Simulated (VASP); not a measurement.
# LaPb3 (Pm-3m) in VASP: further runs, part 2 of 2

VASP 6.6.1. Earlier steps stand in the parts before.

## Step 5: Single point, PBEsol (30.70 Å³/atom)

This run uses another cell than the first one, of 30.70 Å³/atom.

INCAR

```
PREC = Accurate
ENCUT = 520
EDIFF = 1E-6
ISMEAR = -1
SIGMA = 0.05
LREAL = F
LASPH = T
NELM = 60
ALGO = Normal
ISIF = 2
LWAVE = F
LCHARG = T
GGA = PS
LELF = T
LVHAR = T
NBANDS = 34
```

KPOINTS

```
Automatic mesh
0
Gamma
  7 7 7
```

POSCAR

```
LaPb3
1.0
    4.9705600351      0.0000000000      0.0000000000
    0.0000000000      4.9705600351      0.0000000000
    0.0000000000      0.0000000000      4.9705600351
La Pb
1 3
Direct
    0.0000000000      0.0000000000      0.0000000000
    0.0000000000      0.5000000000      0.5000000000
    0.5000000000      0.0000000000      0.5000000000
    0.5000000000      0.5000000000      0.0000000000
```

Potentials or basis: VASP PAW PBE potentials, release 64 (La, Pb_d).

On the command line:

```
$ cat potpaw_PBE.64/La/POTCAR potpaw_PBE.64/Pb_d/POTCAR > POTCAR
$ mpirun -np 1 vasp_std > vasp.out
```

OUTCAR:

```text
PREC = Accurate
   ENCUT = 520
   EDIFF = 1E-6
   ISMEAR = -1
   LREAL = F
   LASPH = T
   NELM = 60
   ISIF = 2
   GGA = PS

 ion  position               nearest neighbor table
   1  0.000  0.000  0.000-   2 3.51   3 3.51   4 3.51   2 3.51   3 3.51   2 3.51   4 3.51   2 3.51
                             3 3.51   4 3.51   3 3.51   4 3.51
   2  0.000  0.500  0.500-   1 3.51   3 3.51   4 3.51   1 3.51   4 3.51   1 3.51   3 3.51   1 3.51
                             3 3.51   4 3.51   4 3.51   3 3.51
   3  0.500  0.000  0.500-   1 3.51   2 3.51   4 3.51   1 3.51   4 3.51   2 3.51   4 3.51   4 3.51
                             1 3.51   2 3.51   1 3.51   2 3.51
   4  0.500  0.500  0.000-   1 3.51   2 3.51   3 3.51   2 3.51   3 3.51   1 3.51   3 3.51   3 3.51
                             1 3.51   2 3.51   2 3.51   1 3.51

  LATTYP: Found a simple cubic cell.
 ALAT       =     4.9705600351

  Lattice vectors:

 A1 = (   4.9705600351,   0.0000000000,   0.0000000000)
 A2 = (   0.0000000000,   4.9705600351,   0.0000000000)
 A3 = (   0.0000000000,   0.0000000000,   4.9705600351)

Analysis of symmetry for initial positions (statically):
=====================================================================
[... 173 lines left out ...]
 val. band max:        7.6750633246   @ k =   0.1429   0.0000   0.0000
 cond. band min:       7.7955497957   @ k =   0.2857   0.2857   0.0000
 fundamental gap:      0.1204864711
 Fermi energy:         7.7209621851

 k-point     1 :       0.0000    0.0000    0.0000
  band No.  band energies     occupation
      1     -25.3714      2.00000
      2      -9.2002      2.00000
      3      -9.2002      2.00000
      4      -9.2002      2.00000
      5      -9.1877      2.00000
      6      -9.0952      2.00000
[... 729 lines left out ...]
     33       9.5042      0.00000
     34      10.3392      0.00000

------------------------ aborting loop because EDIFF is reached ----------------------------------------

  FORCE on cell =-STRESS in cart. coord.  units (eV):
  Direction    XX          YY          ZZ          XY          YZ          ZX
  --------------------------------------------------------------------------------------
  -------------------------------------------------------------------------------------
  Total       -2.1075903     -2.1075903     -2.1075903      0.0000000      0.0000000     -0.0000000
  in kB      -27.4967149    -27.4967149    -27.4967149      0.0000000      0.0000000     -0.0000000
  external PRESSURE =     -27.4967149 kB  Pullay stress =       0.0000000 kB

 VOLUME and BASIS-vectors are now :
 -----------------------------------------------------------------------------
  energy-cutoff  :      520.00
  volume of cell :      122.80
      direct lattice vectors                 reciprocal lattice vectors
     4.970560035  0.000000000  0.000000000     0.201184573  0.000000000  0.000000000
     0.000000000  4.970560035  0.000000000     0.000000000  0.201184573  0.000000000
     0.000000000  0.000000000  4.970560035     0.000000000  0.000000000  0.201184573

 POSITION                                       TOTAL-FORCE (eV/Angst)
 -----------------------------------------------------------------------------------
      0.00000      0.00000      0.00000         0.000000      0.000000      0.000000
      0.00000      2.48528      2.48528         0.000000      0.000000      0.000000
      2.48528      0.00000      2.48528         0.000000      0.000000      0.000000
      2.48528      2.48528      0.00000         0.000000      0.000000      0.000000
 -----------------------------------------------------------------------------------
    total drift:                               -0.000000     -0.000000     -0.000000

  FREE ENERGIE OF THE ION-ELECTRON SYSTEM (eV)
  ---------------------------------------------------
  free  energy   TOTEN  =       -19.2527846712 eV

  energy  without entropy=      -19.2403071141  energy(sigma->0) =      -19.24654589
```

OSZICAR:

```text
N       E                     dE             d eps       ncg     rms          rms(c)
DAV:   1     0.634482721494E+03    0.63448E+03   -0.22777E+04  1384   0.215E+03
DAV:   2     0.870288709520E+02   -0.54745E+03   -0.52875E+03  1362   0.446E+02
DAV:   3    -0.117519629413E+02   -0.98781E+02   -0.96627E+02  1682   0.231E+02
DAV:   4    -0.190943048949E+02   -0.73423E+01   -0.72057E+01  2078   0.673E+01
DAV:   5    -0.195466467327E+02   -0.45234E+00   -0.45145E+00  2536   0.135E+01    0.285E+00
DAV:   6    -0.192859445392E+02    0.26070E+00   -0.15929E+00  2128   0.114E+01    0.160E+00
DAV:   7    -0.192615497961E+02    0.24395E-01   -0.12684E-01  2248   0.304E+00    0.897E-01
DAV:   8    -0.192520222932E+02    0.95275E-02   -0.50549E-02  2110   0.156E+00    0.180E-01
DAV:   9    -0.192519751484E+02    0.47145E-04   -0.89310E-03  2480   0.114E+00    0.109E-01
DAV:  10    -0.192526304276E+02   -0.65528E-03   -0.34284E-03  2084   0.482E-01    0.522E-02
DAV:  11    -0.192526916709E+02   -0.61243E-04   -0.98548E-04  2656   0.256E-01    0.402E-02
DAV:  12    -0.192527629251E+02   -0.71254E-04   -0.37485E-04  1966   0.117E-01    0.208E-02
DAV:  13    -0.192527828836E+02   -0.19958E-04   -0.31380E-04  2494   0.984E-02    0.154E-02
DAV:  14    -0.192527856236E+02   -0.27400E-05   -0.65182E-05  2096   0.473E-02    0.509E-03
DAV:  15    -0.192527842325E+02    0.13911E-05   -0.14684E-05  2070   0.228E-02    0.621E-03
DAV:  16    -0.192527846712E+02   -0.43870E-06   -0.89522E-06  1736   0.184E-02
   1 F= -.19252785E+02 E0= -.19246546E+02  d E =-.124776E-01
```

Run time: 2.1 min. Hardware: 1 thread of Intel Xeon Platinum 8488C (Sapphire Rapids), shared host; peak memory 0.29 GiB.

What came out:

```
Free energy            : -19.2528 eV
Pressure               : -2.7 GPa
Band gap on the k mesh : zero (an odd number of electrons rules out a gap without spin polarisation)
```

Caveat: the PAW data sets were made with another functional, which shifts forces and pressure a little; spin-orbit coupling is left out, which moves the levels of the heavy elements.

## Step 6: Overview

```tsv
cell	gap on the mesh (eV)	pressure (GPa)
a = 4.806 Å, 4 atoms	none	2.8
a = 4.873 Å, 4 atoms	none	0.2
a = 4.922 Å, 4 atoms	none	-1.4
a = 4.971 Å, 4 atoms	none	-2.7
```

Alike in all rows: task single point; level PBEsol; potentials or basis VASP PAW PBE potentials, release 64 (La, Pb_d); no spin polarisation; k mesh 7 × 7 × 7; cutoff (eV) 520; smearing fermi-dirac 0.05 eV.

Caveats: the PAW data sets were made with another functional, which shifts forces and pressure a little; spin-orbit coupling is left out, which moves the levels of the heavy elements.

Total energies depend on the potentials used, so only differences within one code and one set of settings carry meaning.
